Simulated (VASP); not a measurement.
# CuB18N18 (a cell with a defect) in VASP: a series of runs, part 2 of 2

VASP 6.6.1.

## (3) Electric field gradients, PBE, collinear spin

Input file INCAR:

```
SYSTEM = CuB18N18
PREC = Accurate
ENCUT = 520
EDIFF = 1E-8
ISMEAR = 0
SIGMA = 0.01
LREAL = .False.
LASPH = .True.
NELM = 200
ALGO = Normal
ISIF = 2
LWAVE = .False.
LCHARG = .False.
ISPIN = 2
MAGMOM = 0.01 0.01 0.01 0.02 0.02 0.01 0.01 0.01 0.01 0.04 0.01 0.04 0.01 0.01 0.04 0.01 0.04 0.01 0.01 0.01 0.01 0 0 0.01 0.01 0.01 0.05 0.02 0.01 0.02 0.01 0.01 0.02 0.01 0.02 0.05 0.15
LORBIT = 11
NUPDOWN = 2.0
LMAXMIX = 4
GGA = PE
LEFG = .True.
NELECT = 156.0
NBANDS = 106
GGA_COMPAT = .False.
```

Input file KPOINTS:

```
Automatic mesh
0
Gamma
  1 1 1
  0.25 0.25 0.25
```

Input file POSCAR:

```
CuB18N18
1.0
    7.4650312844      0.0000000000      0.0000000000
   -3.7325156422      6.4649067324      0.0000000000
    0.0000000000      0.0000000000      6.4954828762
B N Cu
18 18 1
Direct
   -0.0000755838      0.1724320786      0.2321734799
    0.3334089172      0.1609012548      0.7678265201
   -0.0001537033      0.5051074682      0.2287990604
    0.3312362234      0.4933022214      0.7820715476
    0.0020971100      0.8400311119      0.2179284524
    0.3334870366      0.8282258651      0.7712009396
    0.3331933290      0.1721760228      0.2365436576
    0.6657366010      0.1610737544      0.7643134707
    0.3321790474      0.5050680846      0.2203625865
    0.6661364180      0.4937036989      0.7612337668
    0.3330612307      0.8388451622      0.2342625725
    0.6655841985      0.8289769169      0.7649391851
    0.6675967324      0.1722595789      0.2356865293
    1.0001400043      0.1611573105      0.7634563424
    0.6677491349      0.5043564165      0.2350608149
    1.0002721027      0.4944881711      0.7657374275
    0.6671969153      0.8396296344      0.2387662332
    1.0011542859      0.8282652487      0.7796374135
    0.2221459357      0.2710984087      0.7648471605
    0.1111873977      0.0622349247      0.2351528395
    0.2226109847      0.6049868313      0.7666876421
    0.1105043200      0.3950698294      0.2296307917
    0.2228290133      0.9382635039      0.7703692083
    0.1107223487      0.7283465020      0.2333123579
    0.5543444180      0.2698997274      0.7659484699
    0.4443208558      0.0617720657      0.2436571529
    0.5523083134      0.6035534807      0.7998744981
    0.4419222848      0.3935597314      0.2250541088
    0.5547316381      0.9401312706      0.7711074355
    0.4416637890      0.7279614359      0.2228676245
    0.8890124776      0.2715612676      0.7563428471
    0.7789889153      0.0634336060      0.2340515301
    0.8916695443      0.6053718975      0.7771323755
    0.7786016952      0.3932020627      0.2288925645
    0.8914110485      0.9397736019      0.7749458912
    0.7810250199      0.7297798526      0.2001255019
    0.6666666667      0.6666666667      0.5000000000
```

Potentials or basis: VASP PAW PBE potentials, release 64 (B, N, Cu).

Run with:

```sh
$ cat potpaw_PBE.64/B/POTCAR potpaw_PBE.64/N/POTCAR potpaw_PBE.64/Cu/POTCAR > POTCAR
$ mpirun -np 1 vasp_std > vasp.out
```

OUTCAR:

```text
SYSTEM = CuB18N18
   PREC = Accurate
   ENCUT = 520
   EDIFF = 1E-8
   ISMEAR = 0
   LREAL = .False.
   LASPH = .True.
   NELM = 200
   ISIF = 2
   ISPIN = 2
   LORBIT = 11
   NUPDOWN = 2.0
   GGA = PE
   NELECT = 156.0

 ion  position               nearest neighbor table
   1  1.000  0.172  0.232-  32 1.43  20 1.43  22 1.44
   2  0.333  0.161  0.768-  25 1.43  19 1.43  23 1.44
   3  1.000  0.505  0.229-  22 1.43  34 1.43  24 1.44
   4  0.331  0.493  0.782-  21 1.43  27 1.43  19 1.44
   5  0.002  0.840  0.218-  24 1.43  36 1.43  20 1.44
   6  0.333  0.828  0.771-  23 1.43  29 1.43  21 1.44
   7  0.333  0.172  0.237-  26 1.43  28 1.43  20 1.44
   8  0.666  0.161  0.764-  25 1.42  29 1.43  31 1.44
   9  0.332  0.505  0.220-  28 1.43  22 1.43  30 1.44
  10  0.666  0.494  0.761-  25 1.45  33 1.46  27 1.47  37 2.13
  11  0.333  0.839  0.234-  30 1.42  24 1.44  26 1.44
  12  0.666  0.829  0.765-  29 1.44  35 1.46  27 1.47  37 2.11
  13  0.668  0.172  0.236-  32 1.42  34 1.43  26 1.44
  14  0.000  0.161  0.763-  31 1.43  35 1.43  19 1.44
  15  0.668  0.504  0.235-  34 1.44  28 1.46  36 1.47  37 2.11
  16  0.000  0.494  0.766-  33 1.42  21 1.44  31 1.44
  17  0.667  0.840  0.239-  32 1.45  30 1.46  36 1.47  37 2.13
[... 4 lines left out ...]
  22  0.111  0.395  0.230-   3 1.43   9 1.43   1 1.44
  23  0.223  0.938  0.770-   6 1.43  18 1.43   2 1.44
  24  0.111  0.728  0.233-   5 1.43  11 1.44   3 1.44
  25  0.554  0.270  0.766-   8 1.42   2 1.43  10 1.45
  26  0.444  0.062  0.244-   7 1.43  11 1.44  13 1.44
  27  0.552  0.604  0.800-   4 1.43  10 1.47  12 1.47  37 2.08
  28  0.442  0.394  0.225-   9 1.43   7 1.43  15 1.46
  29  0.555  0.940  0.771-   8 1.43   6 1.43  12 1.44
  30  0.442  0.728  0.223-  11 1.42   9 1.44  17 1.46
  31  0.889  0.272  0.756-  14 1.43  16 1.44   8 1.44
  32  0.779  0.063  0.234-  13 1.42   1 1.43  17 1.45
  33  0.892  0.605  0.777-  16 1.42  18 1.44  10 1.46
  34  0.779  0.393  0.229-  13 1.43   3 1.43  15 1.44
  35  0.891  0.940  0.775-  18 1.43  14 1.43  12 1.46
  36  0.781  0.730  0.200-   5 1.43  17 1.47  15 1.47  37 2.08
  37  0.667  0.667  0.500-  36 2.08  27 2.08  12 2.11  15 2.11  17 2.13  10 2.13

  LATTYP: Found a hexagonal cell.
 ALAT       =     7.4650312844
 C/A-ratio  =     0.8701213202

  Lattice vectors:

 A1 = (   7.4650312844,   0.0000000000,   0.0000000000)
 A2 = (  -3.7325156422,   6.4649067324,   0.0000000000)
 A3 = (   0.0000000000,   0.0000000000,   6.4954828762)

Analysis of symmetry for initial positions (statically):
=====================================================================
 Subroutine PRICEL returns:
 Original cell was already a primitive cell.

 Routine SETGRP: Setting up the symmetry group for a
 hexagonal supercell.

 Subroutine GETGRP returns: Found  2 space group operations
 (whereof  1 operations were pure point group operations)
 out of a pool of 24 trial point group operations.

The static configuration has the point symmetry C_1 .
 The point group associated with its full space group is S_2 .

Analysis of symmetry for dynamics (positions and initial velocities):
=====================================================================
 Subroutine PRICEL returns:
 Original cell was already a primitive cell.

 Routine SETGRP: Setting up the symmetry group for a
 hexagonal supercell.
[... 1350 lines left out ...]

  FORCE on cell =-STRESS in cart. coord.  units (eV):
  Direction    XX          YY          ZZ          XY          YZ          ZX
  --------------------------------------------------------------------------------------
  -------------------------------------------------------------------------------------
  Total       39.4233950     36.8026236     24.2506795     -1.4978071      0.4583469      0.7417245
  in kB      201.4926762    188.0979333    123.9450414     -7.6552807      2.3426077      3.7909482
  external PRESSURE =     171.1785503 kB  Pullay stress =       0.0000000 kB

 VOLUME and BASIS-vectors are now :
 -----------------------------------------------------------------------------
  energy-cutoff  :      520.00
  volume of cell :      313.48
      direct lattice vectors                 reciprocal lattice vectors
     7.465031284  0.000000000  0.000000000     0.133957911  0.077340636  0.000000000
    -3.732515642  6.464906732  0.000000000     0.000000000  0.154681273  0.000000000
     0.000000000  0.000000000  6.495482876     0.000000000  0.000000000  0.153953142

 POSITION                                       TOTAL-FORCE (eV/Angst)
 -----------------------------------------------------------------------------------
      6.82086      1.11476      1.50808        -0.240093      0.162323     -0.008258
      1.88834      1.04021      4.98740         0.240093     -0.162323      0.008258
      5.57856      3.26547      1.48616        -0.275121      0.140317      0.014834
      0.63143      3.18915      5.07993         0.192111     -0.127749     -0.008694
     -3.11977      5.43072      1.41555        -0.192111      0.127749      0.008694
     -0.60187      5.35440      5.00932         0.275121     -0.140317     -0.014834
[... 29 lines left out ...]
      3.10646      4.71796      1.29991         0.126076     -0.055012     -0.004163
      2.48834      4.30994      3.24774         0.000000      0.000000     -0.000000
 -----------------------------------------------------------------------------------
    total drift:                                0.000110      0.000148     -0.000001

  FREE ENERGIE OF THE ION-ELECTRON SYSTEM (eV)
  ---------------------------------------------------
  free  energy   TOTEN  =      -308.5209309801 eV

  energy  without entropy=     -308.5209309801  energy(sigma->0) =     -308.52093098

 Electric field gradients (V/A^2)
---------------------------------------------------------------------
 ion       V_xx      V_yy      V_zz      V_xy      V_xz      V_yz
---------------------------------------------------------------------
   1     -17.403   -15.781    33.184    -0.180     0.231     0.771
   2     -17.403   -15.781    33.184    -0.180     0.231     0.771
   3     -17.167   -15.890    33.056    -0.066     0.099    -0.281
   4     -15.352   -15.301    30.652     1.251    -3.552    -2.311
   5     -15.352   -15.301    30.652     1.250    -3.552    -2.311
   6     -17.167   -15.889    33.056    -0.066     0.099    -0.281
[... 29 lines left out ...]
  36      -8.856    -8.805    17.661     1.232   -14.207    -8.166
  37      15.460   -11.295    -4.164    31.973    15.520    14.688
---------------------------------------------------------------------

 Electric field gradients after diagonalization (V/A^2)
 (convention: |V_zz| > |V_xx| > |V_yy|)
----------------------------------------------------------------------
 ion       V_xx      V_yy      V_zz     asymmetry (V_yy - V_xx)/ V_zz
----------------------------------------------------------------------
   1     -17.425   -15.772    33.198       0.050
   2     -17.425   -15.772    33.198       0.050
   3     -17.170   -15.888    33.058       0.039
   4     -16.598   -14.451    31.049       0.069
   5     -16.598   -14.452    31.049       0.069
   6     -17.170   -15.888    33.058       0.039
[... 29 lines left out ...]
  36     -15.859    -9.829    25.688       0.235
  37     -33.157   -12.512    45.669       0.452
----------------------------------------------------------------------

           NMR quadrupolar parameters

 Cq : quadrupolar parameter    Cq=e*Q*V_zz/h
 eta: asymmetry parameters     (V_yy - V_xx)/ V_zz
 Q  : nuclear electric quadrupole moment in mb (millibarn)
----------------------------------------------------------------------
 ion       Cq(MHz)       eta       Q (mb)
----------------------------------------------------------------------
   1       0.080       0.050       1.000
   2       0.080       0.050       1.000
   3       0.080       0.039       1.000
   4       0.075       0.069       1.000
   5       0.075       0.069       1.000
   6       0.080       0.039       1.000
[... 29 lines left out ...]
  36       0.062       0.235       1.000
  37       0.110       0.452       1.000
----------------------------------------------------------------------

 total charge

# of ion       s       p       d       tot
------------------------------------------
    1        0.761   1.473   0.000   2.234
    2        0.761   1.473   0.000   2.234
    3        0.760   1.473   0.000   2.233
    4        0.758   1.480   0.000   2.238
    5        0.758   1.480   0.000   2.238
    6        0.760   1.473   0.000   2.233
[... 29 lines left out ...]
   36        1.239   2.763   0.000   4.002
   37        0.493   0.403   9.288  10.185
--------------------------------------------------
tot         36.277  77.450   9.288 123.015

 magnetization (x)

# of ion       s       p       d       tot
------------------------------------------
    1        0.001   0.009   0.000   0.010
    2        0.001   0.009   0.000   0.010
    3        0.001   0.010   0.000   0.011
    4        0.002   0.031   0.000   0.033
    5        0.002   0.031   0.000   0.033
    6        0.001   0.010   0.000   0.011
[... 29 lines left out ...]
   36        0.005   0.050   0.000   0.055
   37        0.134   0.106   0.034   0.273
--------------------------------------------------
tot          0.193   0.907   0.034   1.134
```

It took 26 min on 1 thread of Intel Xeon Platinum 8259CL at 2.50GHz (Skylake/Cascade Lake), shared host; peak memory 0.66 GiB.

Results:

```
Free energy                                           : -308.5209 eV
Largest force                                         : 0.365 eV/Å
Net moment                                            : 2.00 μB per cell
Site moments                                          : B +0.01, +0.03, +0.02, +0.08, +0.07 (each value once); N +0.01, -0.00, +0.06, +0.02, +0.03 (each value once); Cu +0.27 μB
Largest electric field gradient by atom               : B +33.2, +33.1, +31.0, +32.0, +31.9, +32.6, +19.8, +31.6, +20.5 (each value once); N +4.2, +3.7, +5.1, -2.0, -2.7, +25.7, +6.4, +2.6, +6.1 (each value once); Cu +45.7 V/Å²
Valence electrons inside the program's atomic spheres : B 2.23, 2.24, 2.20, 2.21 (each value once); N 4.05, 4.04, 4.00, 4.03 (each value once); Cu 10.19
```

Forces on the atoms (eV/Å):
```
B   -0.240  0.162 -0.008
B    0.240 -0.162  0.008
B   -0.275  0.140  0.015
B    0.192 -0.128 -0.009
B   -0.192  0.128  0.009
B    0.275 -0.140 -0.015
B   -0.133  0.117 -0.025
B    0.126 -0.075  0.016
B   -0.233  0.162 -0.004
B    0.158 -0.120 -0.037
B   -0.185  0.113  0.027
B    0.136 -0.058  0.037
B   -0.126  0.075 -0.016
B    0.133 -0.117  0.025
B   -0.136  0.058 -0.037
B    0.185 -0.113 -0.027
B   -0.158  0.120  0.037
B    0.233 -0.162  0.004
N   -0.223  0.197 -0.007
N    0.223 -0.197  0.007
N   -0.251  0.154 -0.012
N    0.299 -0.207 -0.025
N   -0.299  0.207  0.025
N    0.251 -0.154  0.012
N   -0.087  0.078 -0.015
N    0.132 -0.107  0.009
N   -0.126  0.055  0.004
N    0.231 -0.149  0.018
N   -0.220  0.045 -0.044
N    0.195 -0.120  0.002
N   -0.132  0.107 -0.009
N    0.087 -0.078  0.015
N   -0.195  0.120 -0.002
N    0.220 -0.045  0.044
N   -0.231  0.149 -0.018
N    0.126 -0.055 -0.004
Cu   0.000  0.000  0.000
```

Electric field gradients, principal values (V/Å²):
| atom | least | middle | greatest (by size) |
| --- | --- | --- | --- |
| 1 B | -15.772 | -17.425 | 33.198 |
| 2 B | -15.772 | -17.425 | 33.198 |
| 3 B | -15.888 | -17.170 | 33.058 |
| 4 B | -14.451 | -16.598 | 31.049 |
| 5 B | -14.452 | -16.598 | 31.049 |
| 6 B | -15.888 | -17.170 | 33.058 |
| 7 B | -15.358 | -16.676 | 32.034 |
| 8 B | -15.236 | -16.706 | 31.942 |
| 9 B | -15.776 | -16.818 | 32.594 |
| 10 B | -8.057 | -11.745 | 19.802 |
| 11 B | -14.934 | -16.712 | 31.646 |
| 12 B | -7.443 | -13.074 | 20.517 |
| 13 B | -15.235 | -16.706 | 31.942 |
| 14 B | -15.358 | -16.676 | 32.034 |
| 15 B | -7.443 | -13.074 | 20.517 |
| 16 B | -14.934 | -16.712 | 31.646 |
| 17 B | -8.057 | -11.745 | 19.802 |
| 18 B | -15.776 | -16.818 | 32.593 |
| 19 N | -0.715 | -3.437 | 4.151 |
| 20 N | -0.713 | -3.437 | 4.150 |
| 21 N | -0.763 | -2.964 | 3.727 |
| 22 N | -1.557 | -3.590 | 5.147 |
| 23 N | -1.556 | -3.593 | 5.149 |
| 24 N | -0.761 | -2.966 | 3.727 |
| 25 N | 0.107 | 1.887 | -1.994 |
| 26 N | 1.039 | 1.671 | -2.710 |
| 27 N | -9.828 | -15.860 | 25.688 |
| 28 N | -1.063 | -5.355 | 6.418 |
| 29 N | -0.210 | -2.366 | 2.576 |
| 30 N | -0.308 | -5.809 | 6.117 |
| 31 N | 1.039 | 1.672 | -2.711 |
| 32 N | 0.108 | 1.887 | -1.995 |
| 33 N | -0.308 | -5.808 | 6.116 |
| 34 N | -0.211 | -2.366 | 2.577 |
| 35 N | -1.062 | -5.356 | 6.418 |
| 36 N | -9.829 | -15.859 | 25.688 |
| 37 Cu | -12.512 | -33.157 | 45.669 |

Caveat: the k points lie up to 0.97 Å⁻¹ apart; the cell carries a net charge on a neutralising background, which shifts energy and pressure; the cell is charged against a uniform background, so pressure and absolute levels hang on convention; the moment is held away from its start; without QUAD_EFG the Cq values of the log hold for a quadrupole moment of 1 mb, not for the nuclei; the total moment is fixed, so each spin has its own Fermi level.
